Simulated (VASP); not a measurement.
# GaAs: formation energy of C on the As site, part 6 of 7

How easily does C on the As site form in GaAs? The host is relaxed first, then a supercell is run with and without the defect. The start is a cell from a database of measured crystal structures.

VASP 6.6.1, plane waves and PAW; the level of theory is named at each step.

So far. Step 7 (Reference Ga): The run ended after 3 ionic steps, 0.001 eV below its first step, once forces and stress met EDIFFG = -0.02. Step 7 (Reference Ga): Energy at zero smearing: -13.35485 eV.

## 8. Relaxing the defect, spin collinear, charge 0

This step: PBEsol, spin-polarised, with small moments to start from; plane waves and PAW (C, As, Ga) (VASP 6.6.1).

System of this step: Ga27As26C. The cell holds 54 atoms: 1 C, 26 As and 27 Ga. Cell: a = 12.054 Å, b = 12.054 Å, c = 12.054 Å, α = 60.0°, β = 60.0°, γ = 60.0°. It derives from GaAs. Nearest the centre at fractional (0.250, 0.250, 0.250): C1 at 0.02 Å, Ga32 at 2.43 Å, Ga38 at 2.45 Å, Ga40 at 2.45 Å, Ga41 at 2.49 Å, As12 at 4.02 Å, As8 at 4.02 Å, As6 at 4.02 Å.

Atoms within 3.3 Å of the defect's centre start slightly displaced, with symmetry off, so that a distortion can develop. The atoms relax at the host's fixed cell.

Contents of INCAR:

```
SYSTEM = Ga27As26C
PREC = Normal
ENCUT = 400
EDIFF = 1E-05
NELM = 120
ISMEAR = 0
SIGMA = 0.05
LREAL = Auto
ALGO = Fast
GGA = PS
NBANDS = 152
ISPIN = 2
MAGMOM = 0.6 0 0 0 0 0 0 0 0 0 0 0 0 0 0 0 0 0 0 0 0 0 0 0 0 0 0 0 0 0 0 0.6 0 0 0 0 0 0.6 0 0.6 0 0 0 0 0 0 0 0 0 0 0 0 0 0
LORBIT = 11
LWAVE = True
LCHARG = .TRUE.
KPAR = 4
NCORE = 2
IBRION = 2
NSW = 50
ISIF = 2
EDIFFG = -0.03
POTIM = 0.4
MAXMIX = 40
ISYM = 0
```

Contents of POSCAR:

```
Ga27As26C
1.0
    0.0000000000      8.5233765495      8.5233765495
    8.5233765495      0.0000000000      8.5233765495
    8.5233765495      8.5233765495      0.0000000000
C As Ga
1 26 27
Direct
    0.2506733000      0.2515808100      0.2488617200
    0.2500000000      0.2500000000      0.5833333300
    0.2500000000      0.2500000000      0.9166666700
    0.2500000000      0.5833333300      0.2500000000
    0.2500000000      0.5833333300      0.5833333300
    0.2500000000      0.5833333300      0.9166666700
    0.2500000000      0.9166666700      0.2500000000
    0.2500000000      0.9166666700      0.5833333300
    0.2500000000      0.9166666700      0.9166666700
    0.5833333300      0.2500000000      0.2500000000
    0.5833333300      0.2500000000      0.5833333300
    0.5833333300      0.2500000000      0.9166666700
    0.5833333300      0.5833333300      0.2500000000
    0.5833333300      0.5833333300      0.5833333300
    0.5833333300      0.5833333300      0.9166666700
    0.5833333300      0.9166666700      0.2500000000
    0.5833333300      0.9166666700      0.5833333300
    0.5833333300      0.9166666700      0.9166666700
    0.9166666700      0.2500000000      0.2500000000
    0.9166666700      0.2500000000      0.5833333300
    0.9166666700      0.2500000000      0.9166666700
    0.9166666700      0.5833333300      0.2500000000
    0.9166666700      0.5833333300      0.5833333300
    0.9166666700      0.5833333300      0.9166666700
    0.9166666700      0.9166666700      0.2500000000
    0.9166666700      0.9166666700      0.5833333300
    0.9166666700      0.9166666700      0.9166666700
    0.0000000000      0.0000000000      0.0000000000
    0.0000000000      0.0000000000      0.3333333300
    0.0000000000      0.0000000000      0.6666666700
    0.0000000000      0.3333333300      0.0000000000
    0.0035491600      0.3334146100      0.3306633500
    0.0000000000      0.3333333300      0.6666666700
    0.0000000000      0.6666666700      0.0000000000
    0.0000000000      0.6666666700      0.3333333300
    0.0000000000      0.6666666700      0.6666666700
    0.3333333300      0.0000000000      0.0000000000
    0.3333634900      0.0006812400      0.3330367300
    0.3333333300      0.0000000000      0.6666666700
    0.3355903700      0.3351763100      0.0007126800
    0.3335657800      0.3333669500      0.3360718100
    0.3333333300      0.3333333300      0.6666666700
    0.3333333300      0.6666666700      0.0000000000
    0.3333333300      0.6666666700      0.3333333300
    0.3333333300      0.6666666700      0.6666666700
    0.6666666700      0.0000000000      0.0000000000
    0.6666666700      0.0000000000      0.3333333300
    0.6666666700      0.0000000000      0.6666666700
    0.6666666700      0.3333333300      0.0000000000
    0.6666666700      0.3333333300      0.3333333300
    0.6666666700      0.3333333300      0.6666666700
    0.6666666700      0.6666666700      0.0000000000
    0.6666666700      0.6666666700      0.3333333300
    0.6666666700      0.6666666700      0.6666666700
```

Contents of KPOINTS:

```
Automatic mesh
0
Gamma
2 2 2
0 0 0
```

PAW data sets: C, As and Ga (PBE family, release 64).

Run with:

```console
> mpirun -np 8 vasp_std
```

Output:

```text
[banner, memory and clock lines left out]
running    8 mpi-ranks, on    1 nodes
 distrk:  each k-point on    2 cores,    4 groups
 distr:  one band on    2 cores,    1 groups

 POSCAR found type information on POSCAR C AsGa
 POSCAR found :  3 types and      54 ions
 [... a notice as in an earlier step ...]

 LDA part: xc-table for (Slater+PW92), standard interpolation
 POSCAR, INCAR and KPOINTS ok, starting setup
 FFT: planning ... GRIDC
 FFT: planning ... GRID_SOFT
 FFT: planning ... GRID
 WAVECAR not read
 entering main loop
       N       E                     dE             d eps       ncg     rms          rms(c)
DAV:   1     0.738726787441E+03    0.73873E+03   -0.68055E+04  4864   0.940E+02
DAV:   2    -0.168810794327E+03   -0.90754E+03   -0.86280E+03  5872   0.163E+02
DAV:   3    -0.248007632731E+03   -0.79197E+02   -0.77923E+02  6088   0.489E+01
DAV:   4    -0.249928670163E+03   -0.19210E+01   -0.19058E+01  6080   0.784E+00
DAV:   5    -0.249967151168E+03   -0.38481E-01   -0.38381E-01  6080   0.106E+00    0.205E+01
RMM:   6    -0.245525860116E+03    0.44413E+01   -0.91122E+00  4877   0.346E+00    0.125E+01
RMM:   7    -0.244447875172E+03    0.10780E+01   -0.41894E+00  4882   0.268E+00    0.720E+00
RMM:   8    -0.243943422737E+03    0.50445E+00   -0.17282E+00  4913   0.195E+00    0.164E+00
RMM:   9    -0.243908447383E+03    0.34975E-01   -0.32132E-01  4911   0.855E-01    0.809E-01
RMM:  10    -0.243895932504E+03    0.12515E-01   -0.47987E-02  4878   0.370E-01    0.326E-01
RMM:  11    -0.243896956582E+03   -0.10241E-02   -0.14635E-02  4994   0.152E-01    0.200E-01
RMM:  12    -0.243897569304E+03   -0.61272E-03   -0.24541E-03  4871   0.779E-02    0.774E-02
RMM:  13    -0.243897705082E+03   -0.13578E-03   -0.78501E-04  4899   0.474E-02    0.241E-02
RMM:  14    -0.243897724887E+03   -0.19805E-04   -0.17880E-04  4931   0.210E-02    0.121E-02
RMM:  15    -0.243897725026E+03   -0.13865E-06   -0.26109E-05  3510   0.907E-03
   1 F= -.24389773E+03 E0= -.24389287E+03  d E =-.243898E+03  mag=     0.2234
 curvature:   0.00 expect dE= 0.000E+00 dE for cont linesearch  0.000E+00
 trial: gam= 0.00000 g(F)=  0.800E+00 g(S)=  0.000E+00 ort = 0.000E+00 (trialstep = 0.100E+01)
 search vector abs. value=  0.800E+00
 bond charge predicted
       N       E                     dE             d eps       ncg     rms          rms(c)
DAV:   1    -0.244646088297E+03   -0.74836E+00   -0.35540E+00  5360   0.319E+00    0.828E-01
RMM:   2    -0.244652142669E+03   -0.60544E-02   -0.19972E-01  4864   0.715E-01    0.370E-01
RMM:   3    -0.244652041806E+03    0.10086E-03   -0.26639E-02  4882   0.266E-01    0.170E-01
RMM:   4    -0.244652601572E+03   -0.55977E-03   -0.95734E-03  4929   0.118E-01    0.825E-02
RMM:   5    -0.244652734731E+03   -0.13316E-03   -0.13025E-03  4967   0.539E-02    0.677E-02
RMM:   6    -0.244652703396E+03    0.31334E-04   -0.56120E-04  4696   0.280E-02    0.260E-02
RMM:   7    -0.244652746630E+03   -0.43234E-04   -0.21781E-04  4279   0.167E-02    0.217E-02
RMM:   8    -0.244652754522E+03   -0.78926E-05   -0.32468E-05  3459   0.773E-03
   2 F= -.24465275E+03 E0= -.24464620E+03  d E =-.755029E+00  mag=     0.0244
[... from here on, the cycles between the ionic steps are left out ...]
   3 F= -.24586019E+03 E0= -.24585305E+03  d E =-.196246E+01  mag=     0.0012
   4 F= -.24609841E+03 E0= -.24609092E+03  d E =-.238216E+00  mag=     0.0020
   5 F= -.24611124E+03 E0= -.24610360E+03  d E =-.251055E+00  mag=     0.0003
   6 F= -.24618216E+03 E0= -.24617418E+03  d E =-.709113E-01  mag=    -0.0009
   7 F= -.24618365E+03 E0= -.24617561E+03  d E =-.724024E-01  mag=    -0.0001
   8 F= -.24618985E+03 E0= -.24618200E+03  d E =-.620058E-02  mag=     0.0005
   9 F= -.24619033E+03 E0= -.24618253E+03  d E =-.668160E-02  mag=    -0.0002
  10 F= -.24619035E+03 E0= -.24618257E+03  d E =-.670345E-02  mag=    -0.0001
  11 F= -.24619159E+03 E0= -.24618386E+03  d E =-.124134E-02  mag=     0.0001
  12 F= -.24619159E+03 E0= -.24618386E+03  d E =-.124344E-02  mag=     0.0001
  13 F= -.24619204E+03 E0= -.24618433E+03  d E =-.448285E-03  mag=    -0.0004
  14 F= -.24619204E+03 E0= -.24618433E+03  d E =-.449241E-03  mag=    -0.0000
  15 F= -.24619216E+03 E0= -.24618445E+03  d E =-.114900E-03  mag=    -0.0002
  16 F= -.24619216E+03 E0= -.24618445E+03  d E =-.118993E-03  mag=    -0.0000
 curvature:  -0.22 expect dE=-0.360E-04 dE for cont linesearch -0.220E-06
 trial: gam= 0.60457 g(F)=  0.163E-03 g(S)=  0.000E+00 ort = 0.201E-04 (trialstep = 0.175E+01)
 search vector abs. value=  0.336E-03
 bond charge predicted
       N       E                     dE             d eps       ncg     rms          rms(c)
DAV:   1    -0.246192274061E+03   -0.11352E-03   -0.94769E-03  5120   0.202E-01    0.273E-02
RMM:   2    -0.246192300898E+03   -0.26837E-04   -0.35599E-04  4864   0.358E-02    0.120E-02
RMM:   3    -0.246192302729E+03   -0.18315E-05   -0.51317E-05  3894   0.140E-02
  17 F= -.24619230E+03 E0= -.24618460E+03  d E =-.141169E-03  mag=     0.0000
 trial-energy change:   -0.000141  1 .order   -0.000164   -0.000307   -0.000021
 step:   1.8811(harm=  1.8811)  dis= 0.00183  next Energy=  -246.192326 (dE=-0.164E-03)
 reached required accuracy - stopping structural energy minimisation
 writing wavefunctions
```

Elapsed: 41 min, on 8 MPI ranks of AMD EPYC 7R43, shared host; peak memory 7.6 GiB.

OUTCAR, selected parts (step 8):

```text
   k-points           NKPTS =      8   k-points in BZ     NKDIM =      8   number of bands    NBANDS=    152

   NELECT =     215.0000    total number of electrons

 E-fermi :   2.1357

 spin component 1
 k-point     1 :       0.0000    0.0000    0.0000
  band No.  band energies     occupation
    ...
    101       1.6249      1.00000
    102       1.6250      1.00000
    103       1.6256      1.00000
    104       1.6693      1.00000
    105       1.6698      1.00000
    106       2.4226      0.00000
    107       2.4229      0.00000
    108       2.4229      0.00000
    109       2.6490      0.00000
    110       3.3429      0.00000
    ...

 k-point     2 :       0.5000    0.0000    0.0000
  band No.  band energies     occupation
    ...
    104       1.3785      1.00000
    105       2.0430      0.99565
    106       2.0436      0.99541
    107       2.0938      0.88243
    108       2.0940      0.88088
    109       3.3000      0.00000
    110       3.8153      0.00000
    111       3.9966      0.00000
    112       4.0849      0.00000
    113       4.0854      0.00000
    ...

  Total      -11.6326931    -11.6336343    -11.6598955      0.0009635      0.0039104      0.0259593
  in kB      -15.0496303    -15.0508479    -15.0848230      0.0012465      0.0050590      0.0335845
  external PRESSURE =     -15.0617671 kB  Pullay stress =       0.0000000 kB

 POSITION                                       TOTAL-FORCE (eV/Angst)
 -----------------------------------------------------------------------------------
      4.26315      4.26528      4.26700        -0.002066     -0.002163     -0.007855
      7.05284      7.05395      4.28841         0.001652     -0.000861      0.004529
      9.99737      9.99774      4.29166        -0.009937     -0.011902     -0.004449
      7.05275      4.28810      7.05399         0.002443      0.000238      0.001232
      9.94488      7.10250      7.10288         0.000506      0.002779      0.000624
     12.76061      9.99534      7.05454        -0.003347     -0.000697     -0.000031
      9.99611      4.28910      9.99616        -0.002796     -0.000506     -0.001486
     12.75946      7.05284      9.99629        -0.001031      0.001673     -0.002892
     15.62721      9.94697      9.94811         0.002975     -0.003094      0.000080
      4.28720      7.05412      7.05479         0.000138      0.000029     -0.000142
      7.10237      9.94500      7.10303         0.001649      0.001781      0.001573
      9.99423     12.76107      7.05502         0.002518     -0.003269     -0.001476
      7.10285      7.10304      9.94504        -0.004191     -0.003297      0.004824
      9.94426      9.94410      9.94502         0.000276      0.002982     -0.000144
     12.78512     12.78519      9.93345         0.000873      0.001438      0.000928
      9.99475      7.05262     12.76036        -0.002192      0.001922      0.001271
     12.78516      9.93273     12.78523         0.001251      0.007246      0.002822
     15.63785     12.78555     12.78564        -0.002121     -0.000145      0.004461
      4.28876      9.99673      9.99716         0.001570     -0.003838     -0.006801
      7.05175     12.75942      9.99691         0.005407     -0.000337     -0.004748
      9.94671     15.62652      9.94889        -0.001669      0.000419      0.000641
      7.05189      9.99548     12.76042         0.001430     -0.002258      0.000578
      9.93252     12.78503     12.78559         0.006403      0.001130      0.001812
     12.78552     15.63822     12.78577         0.000619     -0.003749      0.003807
[...]
-----------------------------------------------------------------------------------
    total drift:                               -0.012497     -0.034199     -0.020424

  FREE ENERGIE OF THE ION-ELECTRON SYSTEM (eV)
  ---------------------------------------------------
  free  energy   TOTEN  =      -246.1923027291 eV

  energy  without entropy=     -246.1768982150  energy(sigma->0) =     -246.18460047

 magnetization (x)
# of ion       s       p       d       tot
------------------------------------------
    1       -0.000  -0.000   0.000  -0.000
    2       -0.000   0.000   0.000   0.000
    3       -0.000   0.000   0.000   0.000
    4       -0.000   0.000   0.000   0.000
    5       -0.000   0.000   0.000   0.000
    6       -0.000   0.000  -0.000  -0.000
    7       -0.000   0.000   0.000   0.000
    8       -0.000   0.000  -0.000   0.000
    9       -0.000  -0.000  -0.000  -0.000
   10       -0.000   0.000  -0.000   0.000
   11       -0.000   0.000  -0.000  -0.000
   12       -0.000   0.000  -0.000  -0.000
   13       -0.000   0.000  -0.000  -0.000
   14       -0.000   0.000   0.000  -0.000
   15       -0.000  -0.000   0.000  -0.000
   16       -0.000   0.000  -0.000  -0.000
   17       -0.000  -0.000  -0.000  -0.000
   18       -0.000  -0.000   0.000  -0.000
   19       -0.000   0.000   0.000   0.000
   20       -0.000   0.000  -0.000  -0.000
   21       -0.000  -0.000  -0.000  -0.000
   22       -0.000  -0.000  -0.000  -0.000
   23       -0.000  -0.000  -0.000  -0.000
[...]
--------------------------------------------------
tot          0.000   0.000   0.000   0.000

[... 4 parts as in an earlier step ...]

[... 14 further parts left out ...]
```

Relaxation path:

```
step  energy less that of the first step (eV)  largest force (eV/Å)
   1                                   0.0000                2.3390
   2                                  -0.7550                2.0308
   3                                  -1.9625                0.8293
   4                                  -2.2007                0.4122
   5                                  -2.2135                0.4814
   6                                  -2.2844                0.0897
   7                                  -2.2859                0.0965
   8                                  -2.2921                0.0360
   9                                  -2.2926                0.0494
  10                                  -2.2926                0.0525
  11                                  -2.2939                0.0344
  12                                  -2.2939                0.0350
  13                                  -2.2943                0.0421
  14                                  -2.2943                0.0396
  15                                  -2.2944                0.0506
  16                                  -2.2944                0.0334
  17                                  -2.2946                0.0161
```

The atoms that moved most (Å):

```
atom      dx      dy      dz  length
Ga41  -0.245  -0.245  -0.222   0.412
Ga40   0.204   0.201  -0.255   0.384
Ga38   0.222  -0.221   0.221   0.383
Ga32  -0.203   0.220   0.197   0.358
 As3   0.053   0.054   0.030   0.082
As19   0.027   0.053   0.053   0.080
 As7   0.052   0.027   0.052   0.079
As20  -0.051  -0.026   0.053   0.078
```

This step gave:

- electronic cycles: 93
- electrons: 215
- free energy (TOTEN): -246.1923 eV
- energy at zero smearing: -246.1846 eV
- Fermi energy: 2.136 eV

The spin moment in the PAW sphere vanishes on all atoms.

Valence density in the ac plane at fractional y = 0.250, through the centre, with atoms of C and As within 0.45 Å of it. It is the smooth field of the valence electrons, not physical close to the nuclei.

Values in e/Å³, 13 rows by 16 columns, each cell a mean:
```
0.3 0.2 0.4 0.4 0.4 0.3 0.2 0.3 0.5 0.3 0.4 0.2 0.2 0.5 0.3 0.5
0.3 0.1 0.1 0.4 0.4 0.4 0.1 0.1 0.3 0.4 0.5 0.2 0.1 0.2 0.4 0.5
0.3 0.1 0.0 0.1 0.3 0.3 0.1 0.0 0.1 0.2 0.3 0.2 0.0 0.0 0.2 0.4
0.2 0.2 0.1 0.1 0.2 0.2 0.2 0.1 0.1 0.2 0.2 0.2 0.1 0.1 0.1 0.2
0.2 0.2 0.4 0.5 0.4 0.3 0.2 0.3 0.5 0.4 0.4 0.2 0.2 0.4 0.4 0.4
0.3 0.1 0.3 0.4 0.2 0.4 0.1 0.2 0.4 0.1 0.5 0.2 0.1 0.4 0.2 0.4
0.3 0.1 0.1 0.2 0.5 0.4 0.1 0.0 0.1 0.4 0.5 0.2 0.0 0.1 0.3 0.5
0.2 0.1 0.1 0.1 0.2 0.2 0.1 0.1 0.1 0.1 0.2 0.2 0.1 0.1 0.1 0.2
0.2 0.2 0.3 0.5 0.4 0.2 0.2 0.3 0.4 0.4 0.3 0.2 0.2 0.4 0.4 0.3
0.3 0.2 0.3 1.2 1.3 0.4 0.2 0.3 0.5 0.1 0.5 0.2 0.2 0.4 0.2 0.4
0.3 0.1 0.1 0.3 0.9 0.4 0.1 0.1 0.2 0.5 0.5 0.2 0.0 0.1 0.4 0.5
0.2 0.1 0.1 0.1 0.2 0.3 0.1 0.1 0.1 0.2 0.3 0.2 0.1 0.0 0.1 0.3
0.2 0.2 0.2 0.3 0.3 0.2 0.2 0.3 0.3 0.3 0.2 0.2 0.2 0.3 0.3 0.2
```
Columns run along a (12.1 Å), rows up along c (12.1 Å). Atoms in or near the plane, at fractional coordinates: C at (0.25, 0.25), As at (0.25, 0.58), As at (0.25, 0.92), As at (0.58, 0.25), As at (0.58, 0.58), As at (0.58, 0.92), As at (0.92, 0.25), As at (0.92, 0.58), As at (0.92, 0.92).

The run ended after 17 ionic steps, 2.295 eV below its first step, once the forces on the free atoms met EDIFFG = -0.03.

The 4 first neighbours (Ga) lie 2.46 Å from the site in the perfect crystal and 2.07 Å on average from the atom on it after the relaxation (-15.8 %).

Levels at the Fermi energy are partly filled: the carrier is shared among close levels or spread over a band.

(Continued in part 7 of 7.)

[Lines on the potential files, build, host, timing and source positions are cut from VASP's logs without a mark.]

[Logs are printed without paths, hosts, clocks, repeated set-up lines and the standing remarks that a program may print on its own settings, such as how far it seeks lower states.]

[Hosts, paths, dates, database ids (printed as entryN), source tags and the programs' standing remarks are cut or masked in the printed files.]

[In band tables of VASP the shares of atoms and orbitals are scaled to a sum of 1 inside the atoms' spheres.]

[Runs that stopped without an error message from VASP are left out.]
